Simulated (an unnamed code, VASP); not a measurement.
**Cross-check of WS2 (Tungstenite) between VASP and the unnamed code**

One calculation is typed for both programs; each brings its own data sets. How far apart do they land? The cell is taken from a series of runs on this material, whose earlier steps may have relaxed, scaled, displaced or heated it; both programs get it as it stands. Other levels of theory on this material are compared in a session of their own.

Calculated with the unnamed code; plane waves, with VASP 6.6.1 beside it; r2SCAN with rVV10.

**1. The starting structure**

It takes space group P6_3/mmc (No. 194, hexagonal). The conventional cell has a = 3.180 Å, b = 3.180 Å, c = 12.500 Å, α = 90.00°, β = 90.00°, γ = 120.00°. Nearest to W lie 6 S at 2.41 Å. Nearest to S lie 3 W at 2.41 Å. Farther neighbours and most contacts between anions are not listed.

Structure file:

```xyz
6
Lattice="3.1800 0.0000 0.0000 -1.5900 2.7540 0.0000 0.0000 0.0000 12.5000" Properties=species:S:1:pos:R:3 pbc="T T T"
W     0.0000    1.8360    3.1250
W     1.5900    0.9180    9.3750
S     0.0000    1.8360    7.8125
S     1.5900    0.9180    1.5625
S     0.0000    1.8360   10.9375
S     1.5900    0.9180    4.6875
```

**2. VASP: single point, r2SCAN with rVV10**

A single point takes one fixed geometry, so differences don't come from the geometry; what else differs is listed under the comparison.

Lines of VASP's logs that name or quote its potential files are left out.

INCAR

```
SYSTEM = WS2
PREC = Accurate
ENCUT = 660
EDIFF = 1E-06
NELM = 120
ISMEAR = 0
SIGMA = 0.01
LREAL = .FALSE.
ALGO = Normal
METAGGA = R2SCAN
LUSE_VDW = .TRUE.
IVDW_NL = 2
BPARAM = 11.95
CPARAM = 0.0093
LASPH = .TRUE.
NBANDS = 24
LORBIT = 11
LWAVE = .FALSE.
LCHARG = .FALSE.
ISIF = 2
GGA_COMPAT = .FALSE.
EFERMI = MIDGAP
LMIXTAU = .TRUE.
KPAR = 2
```

POSCAR

```
WS2
1.0
    3.1800000000      0.0000000000      0.0000000000
   -1.5900000000      2.7539607840      0.0000000000
    0.0000000000      0.0000000000     12.5000000000
W S
2 4
Direct
    0.3333333334      0.6666666668      0.2500000000
    0.6666666668      0.3333333334      0.7500000000
    0.3333333334      0.6666666668      0.6250000000
    0.6666666668      0.3333333334      0.1250000000
    0.3333333334      0.6666666668      0.8750000000
    0.6666666668      0.3333333334      0.3750000000
```

KPOINTS

```
Automatic mesh
0
Gamma
12 12 2
0 0 0
```

The projector-augmented-wave data sets are W and S (PBE family, release 64).

The run is started by

```
$ mpirun -np 2 vasp_std
```

Numbers of over 12 decimals in the logs are rounded to 6 here.

The log of the run:

```text
[banner, memory and clock lines left out]
running    2 mpi-ranks, on    1 nodes
 distrk:  each k-point on    1 cores,    2 groups
 distr:  one band on    1 cores,    1 groups

 POSCAR found type information on POSCAR W S
 POSCAR found :  2 types and       6 ions
|                                                                             |
|               ----> ADVICE to this user running VASP <----                  |
|                                                                             |
|     You have switched on vdW-DFT.                                           |
|     This routine was written and supplied by Jiri Klimes. We recommend      |
|     that you carefully read and cite the following publications:            |
|       J. Klimes, D.R. Bowler, A. Michelides                                 |
|          J. Phys.: Cond Matt. 22 022201 (2010)                              |
|       J. Klimes, D.R. Bowler, A. Michelides                                 |
|          Phys. Rev. B. 83, 195131 (2011)                                    |
|     and references therein.                                                 |
|                                                                             |

|                                                                             |
|               ----> ADVICE to this user running VASP <----                  |
|                                                                             |
|     You enforced a specific xc type in the INCAR file but a different       |
|     [... a line on the potential file left out ...]
|     I HOPE YOU KNOW WHAT YOU ARE DOING!                                     |
|                                                                             |

 LDA part: xc-table for (None), standard interpolation
 POSCAR, INCAR and KPOINTS ok, starting setup
 FFT: planning ... GRIDC
 FFT: planning ... GRID_SOFT
 FFT: planning ... GRID
 WAVECAR not read
 entering main loop
       N       E                     dE             d eps       ncg     rms          rms(c)
Total rVV10 correction in eV:      0.6721194    47.2063438
Total rVV10 correction in eV:      0.6721194    47.2063438
DAV:   1     0.135783426749E+03    0.13578E+03   -0.19232E+04  1824   0.166E+03
DAV:   2    -0.126579692476E+03   -0.26236E+03   -0.25189E+03  2456   0.324E+02
DAV:   3    -0.146087297614E+03   -0.19508E+02   -0.19360E+02  2488   0.822E+01
DAV:   4    -0.146502630584E+03   -0.41533E+00   -0.41433E+00  2440   0.136E+01
DAV:   5    -0.146513675906E+03   -0.11045E-01   -0.11039E-01  2560   0.200E+00    0.364E+01
Total rVV10 correction in eV:      0.6784726    47.2063438
Total rVV10 correction in eV:      0.6784726    47.2063438
DAV:   6    -0.144880707128E+03    0.16330E+01   -0.12099E+01  2576   0.180E+01    0.197E+01
Total rVV10 correction in eV:      0.6680613    47.2063438
Total rVV10 correction in eV:      0.6680613    47.2063438
DAV:   7    -0.140557303277E+03    0.43234E+01   -0.44169E+00  2464   0.133E+01    0.102E+01
Total rVV10 correction in eV:      0.6719874    47.2063438
Total rVV10 correction in eV:      0.6719874    47.2063438
DAV:   8    -0.140299793190E+03    0.25751E+00   -0.75069E-01  2592   0.601E+00    0.622E-01
Total rVV10 correction in eV:      0.6760942    47.2063438
Total rVV10 correction in eV:      0.6760942    47.2063438
DAV:   9    -0.139666032228E+03    0.63376E+00   -0.19384E-01  2192   0.308E+00    0.578E-01
Total rVV10 correction in eV:      0.6789690    47.2063438
Total rVV10 correction in eV:      0.6789690    47.2063438
DAV:  10    -0.139329623027E+03    0.33641E+00   -0.17993E-01  2016   0.380E+00    0.479E-01
Total rVV10 correction in eV:      0.6816428    47.2063438
Total rVV10 correction in eV:      0.6816428    47.2063438
DAV:  11    -0.139340742739E+03   -0.11120E-01   -0.18016E-02  2328   0.141E+00    0.518E-01
Total rVV10 correction in eV:      0.6885741    47.2063438
Total rVV10 correction in eV:      0.6885741    47.2063438
DAV:  12    -0.139643074655E+03   -0.30233E+00   -0.12987E-01  1960   0.314E+00    0.187E-01
Total rVV10 correction in eV:      0.6896354    47.2063438
Total rVV10 correction in eV:      0.6896354    47.2063438
DAV:  13    -0.139642780048E+03    0.29461E-03   -0.27714E-03  2592   0.392E-01    0.153E-01
Total rVV10 correction in eV:      0.6912709    47.2063438
Total rVV10 correction in eV:      0.6912709    47.2063438
DAV:  14    -0.139638677884E+03    0.41022E-02   -0.16015E-03  2208   0.335E-01    0.185E-01
Total rVV10 correction in eV:      0.6912820    47.2063438
Total rVV10 correction in eV:      0.6912820    47.2063438
DAV:  15    -0.139642499990E+03   -0.38221E-02   -0.18356E-03  2216   0.322E-01    0.103E-01
Total rVV10 correction in eV:      0.6919386    47.2063438
Total rVV10 correction in eV:      0.6919386    47.2063438
DAV:  16    -0.139642809033E+03   -0.30904E-03   -0.95033E-04  2096   0.273E-01    0.115E-01
Total rVV10 correction in eV:      0.6920635    47.2063438
Total rVV10 correction in eV:      0.6920635    47.2063438
DAV:  17    -0.139642840476E+03   -0.31444E-04   -0.68324E-05  2328   0.636E-02    0.883E-02
Total rVV10 correction in eV:      0.6921863    47.2063438
Total rVV10 correction in eV:      0.6921863    47.2063438
DAV:  18    -0.139642844792E+03   -0.43157E-05   -0.17580E-05  2592   0.272E-02    0.708E-02
Total rVV10 correction in eV:      0.6925633    47.2063438
Total rVV10 correction in eV:      0.6925633    47.2063438
DAV:  19    -0.139642822893E+03    0.21899E-04   -0.15117E-04  2248   0.761E-02    0.164E-02
Total rVV10 correction in eV:      0.6925576    47.2063438
Total rVV10 correction in eV:      0.6925576    47.2063438
DAV:  20    -0.139642836191E+03   -0.13298E-04   -0.24421E-05  2392   0.364E-02    0.757E-03
Total rVV10 correction in eV:      0.6925431    47.2063438
Total rVV10 correction in eV:      0.6925431    47.2063438
DAV:  21    -0.139642837214E+03   -0.10229E-05   -0.17452E-06  1568   0.151E-02    0.692E-03
Total rVV10 correction in eV:      0.6925493    47.2063438
Total rVV10 correction in eV:      0.6925493    47.2063438
DAV:  22    -0.139642837773E+03   -0.55952E-06   -0.68903E-07  1256   0.574E-03
Total rVV10 correction in eV:      0.6924605    47.2063438
Total rVV10 correction in eV:      0.6924605    47.2063438
Total rVV10 correction in eV:      0.6924891    47.2063438
Total rVV10 correction in eV:      0.6924891    47.2063438
   1 F= -.13964284E+03 E0= -.13964284E+03  d E =0.000000E+00
```

Parts of OUTCAR (step 2):

```text
ion  position               nearest neighbor table
   1  0.333  0.667  0.250-   4 2.41   6 2.41   4 2.41   6 2.41   4 2.41   6 2.41
   2  0.667  0.333  0.750-   3 2.41   5 2.41   3 2.41   5 2.41   3 2.41   5 2.41
   3  0.333  0.667  0.625-   2 2.41   2 2.41   2 2.41
   4  0.667  0.333  0.125-   1 2.41   1 2.41   1 2.41
   5  0.333  0.667  0.875-   2 2.41   2 2.41   2 2.41
   6  0.667  0.333  0.375-   1 2.41   1 2.41   1 2.41

  LATTYP: Found a hexagonal cell.
 ALAT       =     3.1800000000
 C/A-ratio  =     3.9308176101

 Subroutine GETGRP returns: Found 24 space group operations
 (whereof 12 operations were pure point group operations)

The static configuration has the point symmetry D_3d.
 The point group associated with its full space group is D_6h.

 Found     38 irreducible k-points:

   k-points           NKPTS =     38   k-points in BZ     NKDIM =     38   number of bands    NBANDS=     24

   dimension x,y,z NGX =    28 NGY =   28 NGZ =  108
   dimension x,y,z NGXF=    56 NGYF=   56 NGZF=  216

   ENCUT  =  660.0 eV  48.51 Ry    6.96 a.u.   6.66  6.66 26.18*2*pi/ulx,y,z

   NELECT =      36.0000    total number of electrons

 k-points in reciprocal lattice and weights: Automatic mesh
   0.00000000  0.00000000  0.00000000       0.003
   0.08333333  0.00000000  0.00000000       0.021
   0.16666667  0.00000000  0.00000000       0.021
   0.25000000  0.00000000  0.00000000       0.021
   0.33333333  0.00000000  0.00000000       0.021
   0.41666667  0.00000000  0.00000000       0.021
   0.50000000  0.00000000  0.00000000       0.010
   0.08333333  0.08333333  0.00000000       0.021
   0.16666667  0.08333333  0.00000000       0.042
[...]
0.33333333  0.25000000  0.50000000       0.042
   0.33333333  0.33333333  0.50000000       0.007

 average (electrostatic) potential at core
       1 -46.0581       2 -46.0581       3 -89.1237       4 -89.1237       5 -89.1237
       6 -89.1237

 E-fermi :   6.4767

 k-point     1 :       0.0000    0.0000    0.0000
  band No.  band energies     occupation
    ...
     14       3.5162      2.00000
     15       3.5162      2.00000
     16       4.2389      2.00000
     17       4.7738      2.00000
     18       5.9025      2.00000
     19       8.3136      0.00000
     20       8.3136      0.00000
     21       8.3245      0.00000
     22       8.3249      0.00000
     23       8.3890      0.00000
    ...

 k-point     2 :       0.0833    0.0000    0.0000
  band No.  band energies     occupation
    ...
     14       3.3333      2.00000
     15       3.5492      2.00000
     16       4.4139      2.00000
     17       4.7745      2.00000
     18       5.6802      2.00000
     19       8.1972      0.00000
     20       8.2231      0.00000
     21       8.2710      0.00000
     22       8.2826      0.00000
     23       8.3285      0.00000
    ...

 k-point     3 :       0.1667    0.0000    0.0000
  band No.  band energies     occupation
    ...
     14       2.9037      2.00000
     15       3.4676      2.00000
     16       4.3245      2.00000
     17       4.6832      2.00000
     18       5.0709      2.00000
     19       7.6139      0.00000
     20       8.0240      0.00000
     21       8.1958      0.00000
     22       8.2253      0.00000
     23       8.2587      0.00000
    ...

  Total       -1.0813669     -1.0813669     -0.6688234      0.0000000      0.0000000      0.0000000
  in kB      -15.8266416    -15.8266416     -9.7887487      0.0000000      0.0000000      0.0000000
  external PRESSURE =     -13.8140106 kB  Pullay stress =       0.0000000 kB

  energy-cutoff  :      660.00
  volume of cell :      109.47
      direct lattice vectors                 reciprocal lattice vectors
     3.180000000  0.000000000  0.000000000     0.314465409  0.181556688  0.000000000
    -1.590000000  2.753960784  0.000000000     0.000000000  0.363113377  0.000000000
     0.000000000  0.000000000 12.500000000     0.000000000  0.000000000  0.080000000

 POSITION                                       TOTAL-FORCE (eV/Angst)
 -----------------------------------------------------------------------------------
      0.00000      1.83597      3.12500        -0.000000      0.000000      0.000000
      1.59000      0.91799      9.37500        -0.000000      0.000000      0.000000
      0.00000      1.83597      7.81250         0.000000      0.000000      0.097872
      1.59000      0.91799      1.56250         0.000000     -0.000000      0.097872
      0.00000      1.83597     10.93750         0.000000      0.000000     -0.097872
      1.59000      0.91799      4.68750        -0.000000     -0.000000     -0.097872
 -----------------------------------------------------------------------------------
    total drift:                               -0.000000     -0.000000      0.000000

  FREE ENERGIE OF THE ION-ELECTRON SYSTEM (eV)
  ---------------------------------------------------
  free  energy   TOTEN  =      -139.6428377732 eV

  energy  without entropy=     -139.6428377732  energy(sigma->0) =     -139.64283777

 total charge
# of ion       s       p       d       tot
------------------------------------------
    1        0.542   0.713   4.239   5.494
    2        0.542   0.713   4.239   5.494
    3        1.351   2.378   0.000   3.728
    4        1.351   2.378   0.000   3.728
    5        1.351   2.378   0.000   3.728
    6        1.351   2.378   0.000   3.728
--------------------------------------------------
tot          6.486  10.936   8.479  25.901

[... 3 further parts left out ...]
```

The run ends at a pressure of -1.38 GPa, with forces up to 0.098 eV/Å.

(Part 1 of 2 ends here.)

[Lines on the potential files, build, host, timing and source positions are cut from VASP's logs without a mark.]

[Logs are printed without paths, hosts, clocks, repeated set-up lines and the standing remarks that a program may print on its own settings, such as how far it seeks lower states.]

[Hosts, paths, dates, database ids (printed as entryN), source tags and the programs' standing remarks are cut or masked in the printed files.]

[VASP runs that did not converge can be left out without a line of their own.]
